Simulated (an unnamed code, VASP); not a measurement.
# Al32H (interstitial H in fcc Al, hop from a tetrahedral to the next octahedral site): VASP beside the unnamed code

Aim: how closely do two programs agree when they are given the same cell, functional and k mesh? The unnamed-code run is a path of several images between two structures; VASP solves one of them, and the two are compared there.

Calculated with the unnamed code; plane waves, with VASP 6.6.1 beside it; PBE.

## 1. The structure

The cell holds 33 atoms: 32 Al and 1 H. Its edges and angles: a = 8.080 Å, b = 8.080 Å, c = 8.080 Å, α = 90.0°, β = 90.0°, γ = 90.0°. It derives from Al (Al (Fm-3m)). Nearest the centre at fractional (0.375, 0.375, 0.375): H33 at 0.00 Å, Al29 at 1.87 Å, Al18 at 1.87 Å, Al8 at 1.87 Å, Al11 at 1.87 Å, Al22 at 3.34 Å, Al16 at 3.34 Å, Al24 at 3.34 Å.

## 2. The unnamed code: path of images, PBE

The unnamed code runs on its default PAW (the set named soft_2) files.

With cell and atoms fixed, the geometry can't cause a difference; cores, projectors, grids and the points listed under the comparison can.

input.yaml reads:

```yaml
crystal:
  lattice:
    - [8.0800268, 0.0, 0.0]
    - [0.0, 8.0800268, 0.0]
    - [0.0, 0.0, 8.0800268]
  atoms:
    - { symbol: Al, position: [0.000603163, 0.000603163, 0.000603163] }
    - { symbol: Al, position: [0.000828445, 0.250632902, 0.250632902] }
    - { symbol: Al, position: [0.250632902, 0.000828445, 0.250632902] }
    - { symbol: Al, position: [0.250632902, 0.250632902, 0.000828445] }
    - { symbol: Al, position: [-0.002216065, -0.002216065, 0.500770554] }
    - { symbol: Al, position: [-0.002216065, 0.249229446, 0.752216065] }
    - { symbol: Al, position: [0.249229446, -0.002216065, 0.752216065] }
    - { symbol: Al, position: [0.241147124, 0.241147124, 0.508852876] }
    - { symbol: Al, position: [-0.002216065, 0.500770554, -0.002216065] }
    - { symbol: Al, position: [-0.002216065, 0.752216065, 0.249229446] }
    - { symbol: Al, position: [0.241147124, 0.508852876, 0.241147124] }
    - { symbol: Al, position: [0.249229446, 0.752216065, -0.002216065] }
    - { symbol: Al, position: [0.000828445, 0.499367098, 0.499367098] }
    - { symbol: Al, position: [0.000603163, 0.749396837, 0.749396837] }
    - { symbol: Al, position: [0.250632902, 0.499367098, 0.749171555] }
    - { symbol: Al, position: [0.250632902, 0.749171555, 0.499367098] }
    - { symbol: Al, position: [0.500770554, -0.002216065, -0.002216065] }
    - { symbol: Al, position: [0.508852876, 0.241147124, 0.241147124] }
    - { symbol: Al, position: [0.752216065, -0.002216065, 0.249229446] }
    - { symbol: Al, position: [0.752216065, 0.249229446, -0.002216065] }
    - { symbol: Al, position: [0.499367098, 0.000828445, 0.499367098] }
    - { symbol: Al, position: [0.499367098, 0.250632902, 0.749171555] }
    - { symbol: Al, position: [0.749396837, 0.000603163, 0.749396837] }
    - { symbol: Al, position: [0.749171555, 0.250632902, 0.499367098] }
    - { symbol: Al, position: [0.499367098, 0.499367098, 0.000828445] }
    - { symbol: Al, position: [0.499367098, 0.749171555, 0.250632902] }
    - { symbol: Al, position: [0.749171555, 0.499367098, 0.250632902] }
    - { symbol: Al, position: [0.749396837, 0.749396837, 0.000603163] }
    - { symbol: Al, position: [0.508852876, 0.508852876, 0.508852876] }
    - { symbol: Al, position: [0.500770554, 0.752216065, 0.752216065] }
    - { symbol: Al, position: [0.752216065, 0.500770554, 0.752216065] }
    - { symbol: Al, position: [0.752216065, 0.752216065, 0.500770554] }
    - { symbol: H, position: [0.375, 0.375, 0.375] }
basis:
  ecutwfc: 420
  xc_grid: 2
hamiltonian:
  xc: pbe
kpoints:
  mp_grid: { grid: [5, 5, 5] }
scf:
  occupations: { method: methfessel_paxton, width: 0.1 }
  max_iter: 120
output:
  forces: true
neb:
  images: 3
  f_tol: 0.04
  climbing: true
  initial_path: idpp
  max_iterations: 45
  order_check: false
  final_atoms:
    - { symbol: Al, position: [0.000973801, 0.000973801, 0.000973801] }
    - { symbol: Al, position: [-0.004752945, 0.249905433, 0.249905433] }
    - { symbol: Al, position: [0.249905433, -0.004752945, 0.249905433] }
    - { symbol: Al, position: [0.249905433, 0.249905433, -0.004752945] }
    - { symbol: Al, position: [0.000973801, 0.000973801, 0.498837064] }
    - { symbol: Al, position: [-0.000406396, 0.249905433, 0.749905433] }
    - { symbol: Al, position: [0.249905433, -0.000406396, 0.749905433] }
    - { symbol: Al, position: [0.249905433, 0.249905433, 0.50456381] }
    - { symbol: Al, position: [0.000973801, 0.498837064, 0.000973801] }
    - { symbol: Al, position: [-0.000406396, 0.749905433, 0.249905433] }
    - { symbol: Al, position: [0.249905433, 0.50456381, 0.249905433] }
    - { symbol: Al, position: [0.249905433, 0.749905433, -0.000406396] }
    - { symbol: Al, position: [0.000973801, 0.498837064, 0.498837064] }
    - { symbol: Al, position: [-0.000558092, 0.749905433, 0.749905433] }
    - { symbol: Al, position: [0.249905433, 0.500217261, 0.749905433] }
    - { symbol: Al, position: [0.249905433, 0.749905433, 0.500217261] }
    - { symbol: Al, position: [0.498837064, 0.000973801, 0.000973801] }
    - { symbol: Al, position: [0.50456381, 0.249905433, 0.249905433] }
    - { symbol: Al, position: [0.749905433, -0.000406396, 0.249905433] }
    - { symbol: Al, position: [0.749905433, 0.249905433, -0.000406396] }
    - { symbol: Al, position: [0.498837064, 0.000973801, 0.498837064] }
    - { symbol: Al, position: [0.500217261, 0.249905433, 0.749905433] }
    - { symbol: Al, position: [0.749905433, -0.000558092, 0.749905433] }
    - { symbol: Al, position: [0.749905433, 0.249905433, 0.500217261] }
    - { symbol: Al, position: [0.498837064, 0.498837064, 0.000973801] }
    - { symbol: Al, position: [0.500217261, 0.749905433, 0.249905433] }
    - { symbol: Al, position: [0.749905433, 0.500217261, 0.249905433] }
    - { symbol: Al, position: [0.749905433, 0.749905433, -0.000558092] }
    - { symbol: Al, position: [0.498837064, 0.498837064, 0.498837064] }
    - { symbol: Al, position: [0.500368957, 0.749905433, 0.749905433] }
    - { symbol: Al, position: [0.749905433, 0.500368957, 0.749905433] }
    - { symbol: Al, position: [0.749905433, 0.749905433, 0.500368957] }
    - { symbol: H, position: [0.249905433, 0.249905433, 0.249905433] }
```

The run is started by

```console
$ dft run input.yaml --threads 4 --pin off --max-ram 14131MiB --backend cpu --events-out ev --progress --plain --runs-dir out
```

Numbers of over 12 decimals in the logs are rounded to 6 here.

Log:

```text
Warning: neb: disabling space-group detection — the band's intermediate images generally break the endpoint symmetry, so no spatial operation reduces the k-mesh or symmetrises the density, except that a semilocal band can use its path's symmetry ahead of convergence; time reversal is kept, so that k and −k are solved as one point where they differ and the mesh holds both, and exact exchange and, on two spinor compone [...]
Engine: dft, aarch64-unknown-linux-gnu
Pseudopotentials: kind: paw
Pseudopotential: Al, paw, valence charge 3, recommended cutoff 420 eV (normal), Al.paw
Pseudopotential: H, paw, valence charge 1, recommended cutoff 420 eV (normal), H.paw
Functional definition: PBE
  parameter kappa = 0.804
  parameter beta = 0.066725
  exchange = pbe_x(kappa = kappa, mu = beta*pi^2/3)
  correlation = pbe_c(beta = beta)
parallel-image band execution: 3 concurrent image workers
NEB image 0
Crystal: 33 atoms, lattice volume = 527.519 Å³
Basis set: ecut = 420 eV, 10395 PW (Γ), exchange–correlation on 120×120×120 points (8 copies of the dense FFT grid, shifted against one another)
Bands: 82, of which v1, the nominal top of the filled ones, is band 49 counted from 1 (48 counted from 0)
Symmetry: 1 space group operations
k-points: 63 of 125 (time reversal used)
Non-local potential: Al, projectors of the file, l = 0: 2, l = 1: 2, l = 2: 1
Non-local potential: H, projectors of the file, l = 0: 2, l = 1: 1
PAW form: soft (Blöchl's): semilocal exchange-correlation on the pseudo side does not see the compensation charge
PAW one-centre angular grid: Al, 110 points (default); XC on 64 Gauss nodes
PAW one-centre angular grid: H, 110 points (default); XC on 64 Gauss nodes
Initial density: superposition of atomic densities (neutral atoms: chi_scale 0, normalization atom), corrected by the library's trained network
Initial wavefunctions: pseudopotential atomic-orbital guess
Functional: x = pbe(κ = 0.804, μ = 0.219515), c = pbe(β = 0.066725)
SCF iter   1: F=—  HF=-17215.060965 eV  |F-HF|=—  |Δ(HF+E_count)|=         —  Δρ=9.88e-4  dr2=1.06e-2  ethr=1.77e-3  ⟨swp⟩=6.7  Hψ=24310  notcnv=0  defer=103
preconditioner: auto → Kerker (q_TF=auto, 2.057 Å⁻¹)  [metal: Δε(μ)=0.012 eV  Ē_g=6.886 eV  σ=0.100 eV  W_gap=0.10  n_scr=80 (ndim 8)  ℏωp=15.9 eV  f_vac=0.000  D(μ)=21.60/eV (n_scr^D=178)]
SCF iter   2: F=—  HF=-17215.062316 eV  |F-HF|=—  |Δ(HF+E_count)|=   1.35e-3  S|Δr|=    0.00e0  Δρ=5.32e-4  dr2=2.96e-3  ethr=1.09e-5  ⟨swp⟩=2.0  Hψ=7042  notcnv=0  defer=145
SCF iter   3: F=—  HF=-17215.062305 eV  |F-HF|=—  |Δ(HF+E_count)|=   1.16e-5  S|Δr|=    0.00e0  Δρ=5.88e-5  dr2=2.58e-5  ethr=3.05e-6  ⟨swp⟩=2.0  Hψ=5672  notcnv=0  defer=145
SCF iter   4: F=—  HF=-17215.062112 eV  |F-HF|=—  |Δ(HF+E_count)|=   1.93e-4  S|Δr|=    0.00e0  Δρ=1.49e-5  dr2=1.28e-6  ethr=2.66e-8  ⟨swp⟩=2.0  Hψ=6705  notcnv=0  defer=145
SCF iter   5: F=-17215.062112 eV  HF=-17215.062112 eV  |F-HF|=1.24e-8  |Δ(HF+E_count)|=   1.78e-7  S|Δr|=    0.00e0  Δρ=2.41e-6  dr2=3.51e-8  ethr=1.03e-10  ⟨swp⟩=4.0  Hψ=12863  notcnv=0
SCF 1 converged in 5 iterations: F = -17215.062112 eV  dr2 = 3.51e-8
  greatest PAW one-centre occupation: 0.449 electrons in one spin orbital (limit 2), on the Al atom at site 7 (counted from 0), in its partial waves of l = 0
NSCF: frozen V_eff on 63 k-points
NEB image 4
SCF iter   1: F=—  HF=-17215.029956 eV  |F-HF|=—  |Δ(HF+E_count)|=         —  Δρ=1.02e-3  dr2=2.09e-2  ethr=1.77e-3  ⟨swp⟩=6.7  Hψ=24180  notcnv=0  defer=91
preconditioner: auto → Kerker (q_TF=auto, 2.057 Å⁻¹)  [metal: Δε(μ)=0.009 eV  Ē_g=6.877 eV  σ=0.100 eV  W_gap=0.08  n_scr=80 (ndim 8)  ℏωp=15.9 eV  f_vac=0.000  D(μ)=20.29/eV (n_scr^D=170)]
SCF iter   2: F=—  HF=-17215.030518 eV  |F-HF|=—  |Δ(HF+E_count)|=   5.62e-4  S|Δr|=    0.00e0  Δρ=5.41e-4  dr2=5.69e-3  ethr=2.15e-5  ⟨swp⟩=1.3  Hψ=6054  notcnv=0  defer=158
SCF iter   3: F=—  HF=-17215.030052 eV  |F-HF|=—  |Δ(HF+E_count)|=   4.66e-4  S|Δr|=    0.00e0  Δρ=6.12e-5  dr2=2.73e-5  ethr=5.87e-6  ⟨swp⟩=2.2  Hψ=5195  notcnv=0  defer=158
SCF iter   4: F=—  HF=-17215.029807 eV  |F-HF|=—  |Δ(HF+E_count)|=   2.46e-4  S|Δr|=    0.00e0  Δρ=1.04e-5  dr2=6.54e-7  ethr=2.81e-8  ⟨swp⟩=2.1  Hψ=6735  notcnv=0  defer=158
SCF iter   5: F=-17215.029806 eV  HF=-17215.029806 eV  |F-HF|=1.77e-8  |Δ(HF+E_count)|=   1.50e-7  S|Δr|=    0.00e0  Δρ=2.57e-6  dr2=4.60e-8  ethr=1.03e-10  ⟨swp⟩=4.0  Hψ=12697  notcnv=0
SCF 2 converged in 5 iterations: F = -17215.029806 eV  dr2 = 4.60e-8
[...]
E_ewald      = -2369.028197
  E_smearing   = -0.007678  (= −TS)
  E_closure    = 0.000000  (closes the sum)
  Σ components = -17214.917678   (vs F -17214.917678, Δ=0.00e0)
--- Forces (eV/Å), atoms counted from 1 ---
  atom   1  Al     0.00198681    -0.00029950     0.00032148
  atom   2  Al     0.00382572     0.00009587    -0.00134236
  atom   3  Al    -0.00032584    -0.00494053    -0.00128916
  atom   4  Al     0.00107814     0.00149672     0.00191440
  atom   5  Al     0.00282797     0.00108334     0.00208291
  atom   6  Al    -0.00270841    -0.00025228     0.00245094
  atom   7  Al     0.00362043     0.00176772    -0.00382362
  atom   8  Al    -0.01377167     0.02057042    -0.00119216
  atom   9  Al    -0.00010978     0.00512694    -0.00175644
  atom  10  Al    -0.00275147     0.00297329    -0.00014151
  atom  11  Al     0.00123963    -0.03853816     0.02801227
  atom  12  Al     0.00379612    -0.00335808     0.00163418
  atom  13  Al     0.00395519    -0.00218723    -0.00337356
  atom  14  Al    -0.00268302    -0.00119758    -0.00200567
  atom  15  Al     0.00168088     0.00026712     0.00508703
  atom  16  Al     0.00072701     0.00386366     0.00116952
  atom  17  Al    -0.00439967     0.00443335     0.00469222
  atom  18  Al     0.00488681     0.00738245    -0.00346149
  atom  19  Al     0.00122778    -0.00306254     0.00066587
  atom  20  Al     0.00191743     0.00044133    -0.00340537
  atom  21  Al     0.00005881    -0.00610143     0.00270184
  atom  22  Al    -0.00243812    -0.00237817    -0.00607138
  atom  23  Al    -0.00167577     0.00085534    -0.00056505
  atom  24  Al    -0.00501873     0.00095313    -0.00137766
  atom  25  Al    -0.00344813     0.00048099     0.00115152
  atom  26  Al    -0.00124059    -0.00452177    -0.00328584
  atom  27  Al    -0.00274061    -0.00112761     0.00127736
  atom  28  Al    -0.00232954    -0.00028541    -0.00048142
  atom  29  Al    -0.00344486     0.00204464    -0.00130951
  atom  30  Al    -0.00406599     0.00184070     0.00134285
  atom  31  Al     0.00127662    -0.00009919     0.00108938
  atom  32  Al     0.00076481     0.00092222    -0.00077187
  atom  33  H      0.01828730     0.01174911    -0.01994451
  max |Σ_I F_I| component: 5.23e-6 eV/Å
--- Band table (eV; the first three rows and the last of 63) ---
  k-point 0: bands = [... 45 lower, 7.8587, 8.0601, 8.0601, 8.1186, 8.1590, 8.1647, 8.7605, 9.0103, ... 29 higher]
  k-point 1: bands = [... 45 lower, 7.8537, 8.0362, 8.0718, 8.1544, 8.1896, 8.2050, 8.3264, 8.4089, ... 29 higher]
  k-point 2: bands = [... 45 lower, 7.4139, 7.4450, 7.4718, 7.7407, 7.8320, 7.8638, 7.8899, 8.6837, ... 29 higher]
  k-point 62: bands = [... 45 lower, 7.6500, 7.7280, 7.9234, 8.0383, 8.0571, 8.0990, 8.4017, 8.5874, ... 29 higher]
this run last wrote the band of iteration 4 to <dir>
--- NEB band (5 images, 4 band iterations, 70 SCF iterations) ---
  forward barrier  = 0.144434 eV
  backward barrier = 0.112129 eV
  lagrangian_above_aufbau_ev (what the smearing adds, to first order; not taken off the barriers): saddle image -0.006614 eV, end points -0.004439 and -0.012742 eV
  climbing image's point = of an order that was not read
  energies are F+E_penalty+E_count in eV, relative to image 0
  image     s (Å)  Δ vs image 0  max|band force component| (eV/Å)
      0    0.0000      0.000000                                 —
      1    0.4030      0.081051                          1.758e-2
  *   2    0.8060      0.144434                          3.858e-2
      3    1.2910      0.083495                          2.282e-2
      4    1.7760      0.032305                                 —
  climbing-image geometry (image 2):
  cell:  # Å, volume = 527.5194 Å³
    - [8.0800268, 0.0, 0.0]
    - [0.0, 8.0800268, 0.0]
    - [0.0, 0.0, 8.0800268]
  atoms:
    - { symbol: Al, position: [-0.000276018, 0.000127869, 5.506769113730855e-5] }
    - { symbol: Al, position: [-0.00156472, 0.250492, 0.250490] }
    - { symbol: Al, position: [0.250166, -0.00172505, 0.250187] }
    - { symbol: Al, position: [0.250234, 0.250251, -0.00184276] }
    - { symbol: Al, position: [-0.000348231, -0.00062778, 0.500957] }
    - { symbol: Al, position: [-0.00233757, 0.249440, 0.752821] }
    - { symbol: Al, position: [0.249643, -0.00267915, 0.753121] }
    - { symbol: Al, position: [0.243904, 0.241946, 0.514430] }
    - { symbol: Al, position: [-0.00032646, 0.500813, -0.000556159] }
    - { symbol: Al, position: [-0.00251295, 0.752946, 0.249448] }
    - { symbol: Al, position: [0.243612, 0.515161, 0.241867] }
    - { symbol: Al, position: [0.249607, 0.753262, -0.00285798] }
    - { symbol: Al, position: [-0.000350817, 0.498576, 0.498572] }
    - { symbol: Al, position: [-0.000732698, 0.748752, 0.748830] }
    - { symbol: Al, position: [0.249638, 0.499518, 0.748023] }
    - { symbol: Al, position: [0.249675, 0.748201, 0.499557] }
    - { symbol: Al, position: [0.501348, -0.000361556, -0.000313855] }
    - { symbol: Al, position: [0.512218, 0.243658, 0.244010] }
    - { symbol: Al, position: [0.752646, -0.00177432, 0.249700] }
    - { symbol: Al, position: [0.752593, 0.249661, -0.00173431] }
    - { symbol: Al, position: [0.498974, -0.000612688, 0.498866] }
    - { symbol: Al, position: [0.500246, 0.249435, 0.749033] }
    - { symbol: Al, position: [0.749133, -0.00113956, 0.748970] }
    - { symbol: Al, position: [0.748700, 0.249345, 0.499883] }
    - { symbol: Al, position: [0.498968, 0.498836, -0.000690371] }
    - { symbol: Al, position: [0.500200, 0.749010, 0.249505] }
    - { symbol: Al, position: [0.748496, 0.499766, 0.249384] }
    - { symbol: Al, position: [0.749148, 0.748888, -0.0010299] }
    - { symbol: Al, position: [0.503847, 0.503300, 0.503429] }
    - { symbol: Al, position: [0.500057, 0.749965, 0.749997] }
    - { symbol: Al, position: [0.750379, 0.499606, 0.750024] }
    - { symbol: Al, position: [0.750342, 0.749967, 0.499682] }
    - { symbol: H, position: [0.315615, 0.318937, 0.319121] }
```

Run time: 18 min. Hardware: 4 threads of Arm Neoverse V2, shared host; peak memory 7.4 GiB.

In the SCF lines HF is the Harris–Foulkes energy and dr2 the Hartree energy of the density residual, in eV; the loop may stop once dr2 is under the threshold and the program's other checks hold. Hψ counts applications of the Hamiltonian.

(Part 1 of 2 ends here.)

[Lines on the potential files, build, host, timing and source positions are cut from VASP's logs without a mark.]

[Logs are printed without paths, hosts, clocks, repeated set-up lines and the standing remarks that a program may print on its own settings, such as how far it seeks lower states.]

[Hosts, paths, dates, database ids (printed as entryN), source tags and the programs' standing remarks are cut or masked in the printed files.]

[VASP runs that did not converge can be left out without a line of their own.]
